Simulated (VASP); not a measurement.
# Which native defect does GePd form most easily?

Which native defect is cheapest in GePd, and how does that change with the growth condition? The start is a cell from a database of measured crystal structures.

Program: VASP 6.6.1. Level of theory: PBEsol; plane waves and PAW (Pd, Ge), in the first sound run; inputs show where later runs differ. Results are calculated unless marked as measured.

This is a report of a sequence of runs, with most program output left out.

## (1) The host crystal

Symmetry: Pnma, No. 62, orthorhombic system. Conventional cell: a = 5.782 Å, b = 3.481 Å, c = 6.259 Å, α = 90.00°, β = 90.00°, γ = 90.00°. Pd has 5 Ge at 2.36 to 2.63 Å nearest. Ge has 5 Pd at 2.36 to 2.63 Å nearest. Farther neighbours are not listed.

## (2) Relaxing the host crystal

The later steps need the crystal at this functional's own lattice; a raised cutoff keeps the stress reliable while the cell changes.

The input, INCAR:

```
SYSTEM = GePd
PREC = Accurate
ENCUT = 350
EDIFF = 1E-06
NELM = 120
ISMEAR = 0
SIGMA = 0.05
LREAL = .FALSE.
ALGO = Normal
GGA = PS
NBANDS = 36
LORBIT = 11
LWAVE = .FALSE.
LCHARG = .FALSE.
KPAR = 8
IBRION = 2
NSW = 40
ISIF = 3
EDIFFG = -0.02
POTIM = 0.4
```

The input, POSCAR:

```
GePd
1.0
    5.7820000000      0.0000000000      0.0000000000
    0.0000000000      3.4810000000      0.0000000000
    0.0000000000      0.0000000000      6.2590000000
Pd Ge
4 4
Direct
    0.4950000000      0.7500000000      0.3340000000
    0.5050000000      0.2500000000      0.6660000000
    0.0050000000      0.2500000000      0.8340000000
    0.9950000000      0.7500000000      0.1660000000
    0.3100000000      0.7500000000      0.9250000000
    0.6900000000      0.2500000000      0.0750000000
    0.1900000000      0.2500000000      0.4250000000
    0.8100000000      0.7500000000      0.5750000000
```

The input, KPOINTS:

```
Automatic mesh
0
Gamma
4 6 3
0 0 0
```

PAW data sets: Pd and Ge (PBE family, release 64).

Launch:

```sh
mpirun -np 8 vasp_std
```

Wall time 43 s (8 MPI ranks of Intel Xeon 6975P-C (Granite Rapids), shared host); peak memory 1.9 GiB.

The k-mesh is coarse for a metal. The PAW data sets were made with PBE, which is usual practice but a small mismatch for other functionals. The data set Ge keeps the semicore shell frozen, which is cheaper and a little less accurate. The run keeps the 8 symmetry operations of its start, so it cannot find a distortion of lower symmetry.

Step by step:

| step | energy less that of the first step (eV) | largest force (eV/Å) | pressure (GPa) | volume (Å³) |
| --- | --- | --- | --- | --- |
| 1 | 0.0000 | 2.3145 | 3.68 | 125.98 |
| 2 | -0.5364 | 0.5760 | -5.62 | 131.32 |
| 3 | -0.5365 | 0.5664 | -5.67 | 131.37 |
| 4 | -0.6810 | 0.2350 | 2.34 | 124.39 |
| 5 | -0.6927 | 0.1734 | 0.39 | 125.80 |
| 6 | -0.7054 | 0.1246 | 0.27 | 126.01 |
| 7 | -0.7135 | 0.1095 | 0.10 | 126.36 |
| 8 | -0.7135 | 0.1059 | 0.11 | 126.34 |
| 9 | -0.7155 | 0.0745 | -0.11 | 126.56 |
| 10 | -0.7164 | 0.0392 | -0.68 | 127.13 |
| 11 | -0.7168 | 0.0300 | -0.50 | 126.93 |
| 12 | -0.7177 | 0.0245 | -0.08 | 126.64 |
| 13 | -0.7177 | 0.0232 | 0.03 | 126.57 |
| 14 | -0.7178 | 0.0162 | 0.02 | 126.57 |

| conventional cell, symmetrised | before | after | change |
| --- | --- | --- | --- |
| a (Å) | 5.782 | 5.735 | -0.8 % |
| b (Å) | 3.481 | 3.554 | +2.1 % |
| c (Å) | 6.259 | 6.210 | -0.8 % |
| volume (Å³/atom) | 15.75 | 15.82 | +0.5 % |

The atoms that moved most (Å, as changes of fractional coordinates times the final cell):

| atom | dx | dy | dz | length |
| --- | --- | --- | --- | --- |
| Pd1 | -0.001 | 0.000 | -0.146 | 0.146 |
| Pd4 | -0.001 | 0.000 | 0.146 | 0.146 |
| Pd2 | 0.001 | 0.000 | 0.146 | 0.146 |
| Pd3 | 0.001 | 0.000 | -0.146 | 0.146 |
| Ge5 | 0.026 | 0.000 | -0.033 | 0.042 |
| Ge8 | 0.026 | 0.000 | 0.033 | 0.042 |
| Ge7 | -0.026 | 0.000 | -0.033 | 0.042 |
| Ge6 | -0.026 | 0.000 | 0.033 | 0.042 |

Final coordinates:

```cif
data_structure
_symmetry_space_group_name_H-M 'P 1'
_symmetry_Int_Tables_number 1
_cell_length_a 5.7353
_cell_length_b 3.5541
_cell_length_c 6.2096
_cell_angle_alpha 90.000
_cell_angle_beta 90.000
_cell_angle_gamma 90.000
_cell_volume 126.57
loop_
_atom_site_label
_atom_site_type_symbol
_atom_site_fract_x
_atom_site_fract_y
_atom_site_fract_z
_atom_site_occupancy
Pd1 Pd 0.49489 0.75000 0.31053 1
Pd2 Pd 0.50511 0.25000 0.68947 1
Pd3 Pd 0.00511 0.25000 0.81053 1
Pd4 Pd 0.99489 0.75000 0.18947 1
Ge5 Ge 0.31450 0.75000 0.91968 1
Ge6 Ge 0.68550 0.25000 0.08032 1
Ge7 Ge 0.18550 0.25000 0.41968 1
Ge8 Ge 0.81450 0.75000 0.58032 1
```

Numbers from this step:

```yaml
electronic_cycles: 99
electrons: 56
free_energy_toten: -47.67 eV
energy_at_zero_smearing: -47.67 eV
fermi_energy: 8.185 eV
labelled_metallic_from_the_levels_on_this_mesh: yes
```

The run ended after 14 ionic steps, 0.718 eV below its first step, once forces and stress met EDIFFG = -0.02.

## (3) The perfect supercell

System of this step: GePd. It takes space group Pnma (No. 62, orthorhombic). Conventional cell: a = 5.735 Å, b = 3.554 Å, c = 6.210 Å, α = 90.00°, β = 90.00°, γ = 90.00°. Nearest to Pd lie 6 Ge at 2.48 to 2.64 Å. Ge has 6 Pd at 2.48 to 2.64 Å nearest. Farther neighbours are not listed.

The same cell, mesh and cutoff without the defect give the energy to subtract and, in a gapped host, the band edges to count from, so that most errors cancel.

The input, INCAR:

```
SYSTEM = GePd
PREC = Normal
ENCUT = 300
EDIFF = 1E-05
NELM = 120
ISMEAR = 1
SIGMA = 0.2
LREAL = Auto
ALGO = Fast
GGA = PS
LORBIT = 11
LWAVE = .FALSE.
LCHARG = .FALSE.
KPAR = 4
NCORE = 2
```

The input, POSCAR:

```
GePd
1.0
   -5.7353034346      3.5540955069      6.2095534371
    5.7353034346     -3.5540955069      6.2095534371
    5.7353034346      3.5540955069     -6.2095534371
Pd Ge
16 16
Direct
    0.5302658260      0.4027106603      0.6224448344
    0.0302658259      0.9027106604      0.6224448344
    0.0302658259      0.4027106603      0.1224448344
    0.5302658259      0.9027106604      0.1224448344
    0.4697341740      0.5972893396      0.3775551656
    0.9697341740      0.0972893397      0.3775551656
    0.9697341740      0.5972893396      0.8775551656
    0.4697341741      0.0972893397      0.8775551656
    0.5302658259      0.4078209916      0.1275551656
    0.0302658259      0.9078209916      0.1275551656
    0.0302658260      0.4078209916      0.6275551656
    0.5302658259      0.9078209916      0.6275551656
    0.4697341741      0.5921790084      0.8724448344
    0.9697341740      0.0921790085      0.8724448344
    0.9697341740      0.5921790084      0.3724448344
    0.4697341740      0.0921790085      0.3724448344
    0.8348414773      0.6170933966      0.5322519194
    0.3348414772      0.1170933967      0.5322519194
    0.3348414772      0.6170933966      0.0322519194
    0.8348414773      0.1170933966      0.0322519194
    0.1651585227      0.3829066034      0.4677480806
    0.6651585228      0.8829066034      0.4677480806
    0.6651585227      0.3829066033      0.9677480806
    0.1651585227      0.8829066034      0.9677480806
    0.3348414772      0.3025895578      0.2177480806
    0.8348414772      0.8025895579      0.2177480806
    0.8348414772      0.3025895578      0.7177480806
    0.3348414772      0.8025895579      0.7177480806
    0.6651585228      0.6974104422      0.7822519194
    0.1651585228      0.1974104422      0.7822519194
    0.1651585228      0.6974104422      0.2822519194
    0.6651585228      0.1974104422      0.2822519194
```

The input, KPOINTS:

```
Automatic mesh
0
Gamma
4 4 4
0 0 0
```

Launch:

```sh
mpirun -np 8 vasp_std
```

The job ended after 72 s (8 MPI ranks; peak memory 2.5 GiB; 9.4 min of CPU time).

Numbers from this step:

* electronic cycles: 15
* electrons: 224
* free energy (TOTEN): -190.4700 eV
* energy at zero smearing: -190.4769 eV
* Fermi energy: 8.304 eV

Force (size) by element, in eV/Å:

| element | atoms | mean | spread (r.m.s.) | least | largest |
| --- | --- | --- | --- | --- | --- |
| Pd | 16 | 0.0127 | 0.0000 | 0.0127 | 0.0127 |
| Ge | 16 | 0.0530 | 0.0000 | 0.0530 | 0.0530 |

The atoms with the largest values:

| atom | x, y, z (Å) | force (eV/Å) |
| --- | --- | --- |
| Ge32 | -1.06, 2.67, 3.60 | 0.0522, 0.0000, -0.0091 |
| Ge31 | 4.67, -0.89, 3.60 | 0.0522, 0.0000, -0.0091 |
| Ge30 | 4.67, 2.67, -2.61 | 0.0522, 0.0000, -0.0091 |
| Ge29 | 4.67, 2.67, 3.60 | 0.0522, 0.0000, -0.0091 |
| Ge28 | 6.80, 0.89, 2.61 | -0.0522, 0.0000, 0.0091 |
| Ge27 | 1.06, 4.44, 2.61 | -0.0522, 0.0000, 0.0091 |
| Ge26 | 1.06, 0.89, 8.82 | -0.0522, 0.0000, 0.0091 |
| Ge25 | 1.06, 0.89, 2.61 | -0.0522, 0.0000, 0.0091 |

The host is treated as a metal, as its relaxation found a gap under 0.3 eV or none, and only the neutral defect is run.

## (4) Reference Ge

This step: PBEsol; plane waves and PAW (Ge) (VASP 6.6.1).

System of this step: Ge. The structure is cubic, space group Fd-3m (No. 227). The conventional cell has a = 5.660 Å, b = 5.660 Å, c = 5.660 Å, α = 90.00°, β = 90.00°, γ = 90.00°. Nearest to Ge lie 4 Ge at 2.45 Å.

The reference for Ge is its crystal, relaxed at the cutoff of the large cell.

The input, INCAR:

```
SYSTEM = Ge
PREC = Normal
ENCUT = 300
EDIFF = 1E-05
NELM = 120
ISMEAR = 0
SIGMA = 0.1
LREAL = Auto
ALGO = Fast
GGA = PS
NBANDS = 10
LORBIT = 11
LWAVE = .FALSE.
LCHARG = .FALSE.
KPAR = 8
IBRION = 2
NSW = 25
ISIF = 3
EDIFFG = -0.02
POTIM = 0.4
```

The input, POSCAR:

```
Ge
1.0
    0.0000000000      2.8300000000      2.8300000000
    2.8300000000      0.0000000000      2.8300000000
    2.8300000000      2.8300000000      0.0000000000
Ge
2
Direct
    0.0000000000      0.0000000000      0.0000000000
    0.2500000000      0.2500000000      0.2500000000
```

The input, KPOINTS:

```
Automatic mesh
0
Gamma
8 8 8
0 0 0
```

PAW data sets: Ge (PBE family, release 64).

Launch:

```sh
mpirun -np 8 vasp_std
```

It took 2.2 s on 8 MPI ranks; peak memory 0.89 GiB.

The run keeps the 48 symmetry operations of its start, so it cannot find a distortion of lower symmetry.

Step by step:

| step | energy less that of the first step (eV) | largest force (eV/Å) | pressure (GPa) | volume (Å³) |
| --- | --- | --- | --- | --- |
| 1 | 0.0000 | 0.0000 | 1.65 | 45.33 |
| 2 | -0.0044 | 0.0000 | -0.43 | 46.57 |
| 3 | -0.0048 | 0.0000 | 0.00 | 46.29 |

| conventional cell, symmetrised | before | after | change |
| --- | --- | --- | --- |
| a (Å) | 5.660 | 5.700 | +0.7 % |
| b (Å) | 5.660 | 5.700 | +0.7 % |
| c (Å) | 5.660 | 5.700 | +0.7 % |
| volume (Å³/atom) | 22.67 | 23.14 | +2.1 % |

The relaxed structure:

```xyz
2
Lattice="0.0000 2.8498 2.8498 2.8498 0.0000 2.8498 2.8498 2.8498 0.0000" Properties=species:S:1:pos:R:3 pbc="T T T"
Ge    0.0000    0.0000    0.0000
Ge    1.4249    1.4249    1.4249
```

This step gave:

```
electronic cycles       : 19
electrons               : 8
free energy (TOTEN)     : -9.780 eV
energy at zero smearing : -9.779 eV
Fermi energy            : 3.449 eV
```

The run ended after 3 ionic steps, 0.005 eV below its first step, once forces and stress met EDIFFG = -0.02.

Semilocal functionals make gaps too small and can close small ones, so a metal at this level may be a semiconductor in fact.

Energy at zero smearing: -9.77927 eV.

## (5) Reference Pd

This step: PBEsol; plane waves and PAW (Pd) (VASP 6.6.1).

System of this step: Pd. The structure is cubic, space group Fm-3m (No. 225). Conventional cell: a = 3.890 Å, b = 3.890 Å, c = 3.890 Å, α = 90.00°, β = 90.00°, γ = 90.00°. Pd has 12 Pd at 2.75 Å nearest.

The reference for Pd is its crystal, relaxed at the cutoff of the large cell.

INCAR, as its differences from that of step 4:

```diff
@@ -1,2 +1,2 @@
-SYSTEM = Ge
+SYSTEM = Pd
 PREC = Normal
@@ -5,3 +5,3 @@
 NELM = 120
-ISMEAR = 0
+ISMEAR = 1
 SIGMA = 0.1
@@ -10,3 +10,3 @@
 GGA = PS
-NBANDS = 10
+NBANDS = 11
 LORBIT = 11
```

The input, POSCAR:

```
Pd
1.0
    0.0000000000      1.9450000000      1.9450000000
    1.9450000000      0.0000000000      1.9450000000
    1.9450000000      1.9450000000      0.0000000000
Pd
1
Direct
    0.0000000000      0.0000000000      0.0000000000
```

The input, KPOINTS:

```
Automatic mesh
0
Gamma
12 12 12
0 0 0
```

PAW data sets: Pd (PBE family, release 64).

Launch:

```sh
mpirun -np 8 vasp_std
```

Run time: 1.8 s. Hardware: 8 MPI ranks; peak memory 0.79 GiB.

Relaxation path:

| step | energy less that of the first step (eV) | largest force (eV/Å) | pressure (GPa) | volume (Å³) |
| --- | --- | --- | --- | --- |
| 1 | 0.0000 | 0.0000 | -3.53 | 14.72 |
| 2 | 0.0027 | 0.0000 | 4.52 | 14.17 |
| 3 | -0.0024 | 0.0000 | 0.33 | 14.51 |
| 4 | -0.0025 | 0.0000 | 0.03 | 14.53 |

| conventional cell, symmetrised | before | after | change |
| --- | --- | --- | --- |
| a (Å) | 3.890 | 3.873 | -0.4 % |
| b (Å) | 3.890 | 3.873 | -0.4 % |
| c (Å) | 3.890 | 3.873 | -0.4 % |
| volume (Å³/atom) | 14.72 | 14.53 | -1.3 % |

The relaxed structure:

```xyz
1
Lattice="0.0000 1.9366 1.9366 1.9366 0.0000 1.9366 1.9366 1.9366 0.0000" Properties=species:S:1:pos:R:3 pbc="T T T"
Pd    0.0000    0.0000    0.0000
```

This step gave:

```
electronic cycles       : 24
electrons               : 10
free energy (TOTEN)     : -5.973 eV
energy at zero smearing : -5.973 eV
Fermi energy            : 9.845 eV
```

The run ended after 4 ionic steps, 0.002 eV below its first step, once forces and stress met EDIFFG = -0.02.

Energy at zero smearing: -5.97257 eV.

## (6) Relaxing the defect, 31 atoms, defect Pd vacancy

This step: PBEsol; plane waves and PAW (Pd, Ge) (VASP 6.6.1).

System of this step: Ge16Pd15. The cell holds 31 atoms: 15 Pd and 16 Ge. Its edges and angles: a = 9.170 Å, b = 9.170 Å, c = 9.170 Å, α = 102.6°, β = 134.4°, γ = 94.8°. It derives from GePd. Nearest the centre at fractional (0.530, 0.403, 0.622): Ge28 at 2.48 Å, Ge22 at 2.53 Å, Ge20 at 2.53 Å, Ge26 at 2.60 Å, Ge24 at 2.60 Å, Ge17 at 2.64 Å, Pd6 at 2.95 Å, Pd4 at 2.95 Å.

The host is treated as a metal, since its gap is under 0.3 eV or closed. The run keeps 2 symmetry operations, which cuts the number of k-points but bars distortions that break them. The atoms relax at the host's fixed cell.

The input, INCAR:

```
SYSTEM = Ge16Pd15
PREC = Normal
ENCUT = 300
EDIFF = 1E-05
NELM = 120
ISMEAR = 1
SIGMA = 0.2
LREAL = Auto
ALGO = Fast
GGA = PS
LORBIT = 11
LWAVE = .FALSE.
LCHARG = .TRUE.
KPAR = 4
NCORE = 2
IBRION = 2
NSW = 50
ISIF = 2
EDIFFG = -0.03
POTIM = 0.4
MAXMIX = 40
ISYM = 2
```

The input, POSCAR:

```
Ge16Pd15
1.0
   -5.7353034346      3.5540955069      6.2095534371
    5.7353034346     -3.5540955069      6.2095534371
    5.7353034346      3.5540955069     -6.2095534371
Pd Ge
15 16
Direct
    0.0302658300      0.9027106600      0.6224448300
    0.0302658300      0.4027106600      0.1224448300
    0.5302658300      0.9027106600      0.1224448300
    0.4697341700      0.5972893400      0.3775551700
    0.9697341700      0.0972893400      0.3775551700
    0.9697341700      0.5972893400      0.8775551700
    0.4697341700      0.0972893400      0.8775551700
    0.5302658300      0.4078209900      0.1275551700
    0.0302658300      0.9078209900      0.1275551700
    0.0302658300      0.4078209900      0.6275551700
    0.5302658300      0.9078209900      0.6275551700
    0.4697341700      0.5921790100      0.8724448300
    0.9697341700      0.0921790100      0.8724448300
    0.9697341700      0.5921790100      0.3724448300
    0.4697341700      0.0921790100      0.3724448300
    0.8348414800      0.6170934000      0.5322519200
    0.3348414800      0.1170934000      0.5322519200
    0.3348414800      0.6170934000      0.0322519200
    0.8348414800      0.1170934000      0.0322519200
    0.1651585200      0.3829066000      0.4677480800
    0.6651585200      0.8829066000      0.4677480800
    0.6651585200      0.3829066000      0.9677480800
    0.1651585200      0.8829066000      0.9677480800
    0.3348414800      0.3025895600      0.2177480800
    0.8348414800      0.8025895600      0.2177480800
    0.8348414800      0.3025895600      0.7177480800
    0.3348414800      0.8025895600      0.7177480800
    0.6651585200      0.6974104400      0.7822519200
    0.1651585200      0.1974104400      0.7822519200
    0.1651585200      0.6974104400      0.2822519200
    0.6651585200      0.1974104400      0.2822519200
```

The input, KPOINTS:

```
Automatic mesh
0
Gamma
4 4 4
0 0 0
```

Potentials, in the order of the species: Pd and Ge (PBE family, release 64).

Launch:

```sh
mpirun -np 8 vasp_std
```

It took 11 min on 8 MPI ranks; peak memory 3 GiB.

The run keeps the 2 symmetry operations of its start, so it cannot find a distortion of lower symmetry.

Relaxation path:

| step | energy less that of the first step (eV) | largest force (eV/Å) |
| --- | --- | --- |
| 1 | 0.0000 | 0.7495 |
| 2 | -0.0857 | 0.5529 |
| 3 | -0.1864 | 0.3050 |
| 4 | -0.1904 | 0.3443 |
| 5 | -0.2195 | 0.1860 |
| 6 | -0.2303 | 0.1837 |
| 7 | -0.2432 | 0.1127 |
| 8 | -0.2468 | 0.1161 |
| 9 | -0.2469 | 0.1019 |
| 10 | -0.2469 | 0.1095 |
| 11 | -0.2469 | 0.1011 |
| 12 | -0.2533 | 0.0723 |
| 13 | -0.2551 | 0.0683 |
| 14 | -0.2586 | 0.0370 |
| 15 | -0.2588 | 0.0454 |
| 16 | -0.2588 | 0.0430 |
| 17 | -0.2588 | 0.0440 |
| 18 | -0.2600 | 0.0242 |

The atoms that moved most (Å):

| atom | dx | dy | dz | length |
| --- | --- | --- | --- | --- |
| Ge17 | 0.064 | 0.000 | 0.160 | 0.172 |
| Ge22 | -0.053 | -0.123 | 0.062 | 0.148 |
| Ge20 | -0.053 | 0.123 | 0.062 | 0.148 |
| Ge28 | -0.117 | 0.000 | -0.089 | 0.147 |
| Pd5 | 0.007 | 0.087 | -0.022 | 0.090 |
| Pd7 | 0.007 | -0.087 | -0.022 | 0.090 |
| Ge29 | 0.062 | 0.000 | -0.055 | 0.083 |
| Ge19 | 0.043 | 0.000 | -0.067 | 0.079 |

The relaxed structure:

```
Pd Ge
1.0
    -5.73530    3.55410    6.20955
     5.73530   -3.55410    6.20955
     5.73530    3.55410   -6.20955
Pd Ge
15 16
Direct
  0.02794 0.89935 0.62141
  0.02761 0.40163 0.12401
  0.52983 0.90302 0.12318
  0.46807 0.59761 0.37564
  0.98012 0.09607 0.39031
  0.97197 0.59761 0.87954
  0.45577 0.09607 0.86596
  0.53159 0.40687 0.12559
  0.02676 0.90784 0.12545
  0.03128 0.40687 0.62528
  0.53239 0.90784 0.63108
  0.47249 0.59500 0.87251
  0.96771 0.09268 0.87497
  0.96810 0.58826 0.37016
  0.47330 0.09653 0.37324
  0.83377 0.61522 0.53145
  0.34769 0.13549 0.53780
  0.33577 0.61748 0.03172
  0.82947 0.11548 0.03601
  0.18753 0.38333 0.48054
  0.66509 0.88287 0.46875
  0.65278 0.38333 0.94579
  0.16412 0.88287 0.96778
  0.33511 0.30465 0.22510
  0.83779 0.80232 0.21885
  0.82954 0.30465 0.71954
  0.33347 0.80232 0.71453
  0.65797 0.68006 0.77208
  0.16074 0.19842 0.78769
  0.16465 0.69779 0.28315
  0.66932 0.19778 0.27846
```

Numbers from this step:

| Item | Value |
| --- | --- |
| electronic cycles | 122 |
| electrons | 214 |
| free energy (TOTEN) | -182.7970 eV |
| energy at zero smearing | -182.7993 eV |
| Fermi energy | 7.754 eV |

Valence density in the ac plane at fractional y = 0.403, through the centre, with atoms of Pd and Ge within 0.45 Å of it. It is the smooth field of the valence electrons, not physical close to the nuclei.

Values in e/Å³, 13 rows by 16 columns, each cell a mean:
```
0.2 0.1 0.1 0.1 0.1 0.2 0.4 0.3 0.3 0.3 0.1 0.2 0.3 0.3 0.4 0.4
0.2 0.1 0.1 0.1 0.1 0.1 0.1 0.2 0.3 0.3 0.3 0.2 0.1 0.2 0.3 0.3
0.2 0.3 0.4 0.3 0.1 0.1 0.1 0.2 0.3 0.2 0.1 0.1 0.2 0.3 0.4 0.3
0.9 2.0 1.2 0.3 0.1 0.2 0.2 0.1 0.1 0.1 0.1 0.1 0.3 0.4 0.3 0.3
4.4 3.5 0.9 0.3 0.3 0.3 0.2 0.1 0.0 0.0 0.1 0.1 0.2 0.2 0.3 1.4
3.2 1.1 0.4 0.3 0.3 0.3 0.1 0.0 0.0 0.0 0.1 0.1 0.1 0.2 0.8 2.9
0.5 0.4 0.2 0.1 0.3 0.2 0.1 0.1 0.1 0.1 0.1 0.1 0.1 0.3 0.7 0.9
0.2 0.3 0.3 0.3 0.2 0.1 0.1 0.2 0.2 0.1 0.1 0.1 0.1 0.2 0.2 0.2
0.2 0.4 0.4 0.3 0.2 0.2 0.4 0.3 0.2 0.1 0.2 0.2 0.1 0.1 0.1 0.1
0.4 0.9 0.8 0.3 0.3 0.4 0.4 0.3 0.3 0.8 0.8 0.3 0.1 0.1 0.1 0.2
2.7 3.3 1.2 0.3 0.3 0.3 0.3 0.6 2.5 3.4 1.3 0.3 0.2 0.2 0.2 0.6
4.8 2.2 0.4 0.2 0.1 0.2 0.5 2.6 4.8 2.3 0.5 0.3 0.3 0.3 0.6 2.7
1.3 0.3 0.1 0.1 0.1 0.2 0.9 2.1 1.4 0.5 0.3 0.3 0.4 0.4 0.9 2.0
```
Columns run along a (9.2 Å), rows up along c (9.2 Å). Atoms in or near the plane, at fractional coordinates: Pd at (0.03, 0.12), Pd at (0.53, 0.13), Pd at (0.03, 0.63), Ge at (0.19, 0.48), Ge at (0.65, 0.95).

The run ended after 18 ionic steps, 0.260 eV below its first step, once the forces on the free atoms met EDIFFG = -0.03.

The 6 first neighbours (Ge) lie 2.56 Å from the site on average (2.48 to 2.64) in the perfect crystal and 2.44 Å on average after the relaxation (-4.7 %, spread from 2.34 to 2.54 Å).

## (7) This defect's formation energies, 31 atoms, defect vacancy, element Pd

This step: point defect, PBEsol; plane waves and PAW (VASP 6.6.1).

This step runs nothing: it gathers the runs above.

Numbers from this step:

```
formation energy of the neutral defect : 1.705 eV
host formation enthalpy                : -0.5213 eV/atom
```

Formation energy:

| formation energy (eV) | largest move (Å) |
| --- | --- |
| 1.705 | 0.1718 |

The formation energy is the energy of the relaxed defect cell less that of the perfect cell, with each removed atom booked to its reference and each added atom taken from it.

References, in eV an atom: Ge -4.890 (crystal Fd-3m) and Pd -5.973 (crystal Fm-3m). They were run at the supercell's cutoff and functional, without U, and count both elements from their own phases.

The formation energy is 1.705 eV, and the largest move of an atom 0.17 Å.

(Part 1 of 3 ends here.)

[Lines on the potential files, build, host, timing and source positions are cut from VASP's logs without a mark.]

[Logs are printed without paths, hosts, clocks, repeated set-up lines and the standing remarks that a program may print on its own settings, such as how far it seeks lower states.]

[Hosts, paths, dates, database ids (printed as entryN), source tags and the programs' standing remarks are cut or masked in the printed files.]

[In band tables of VASP the shares of atoms and orbitals are scaled to a sum of 1 inside the atoms' spheres.]

[Runs that stopped without an error message from VASP are left out.]
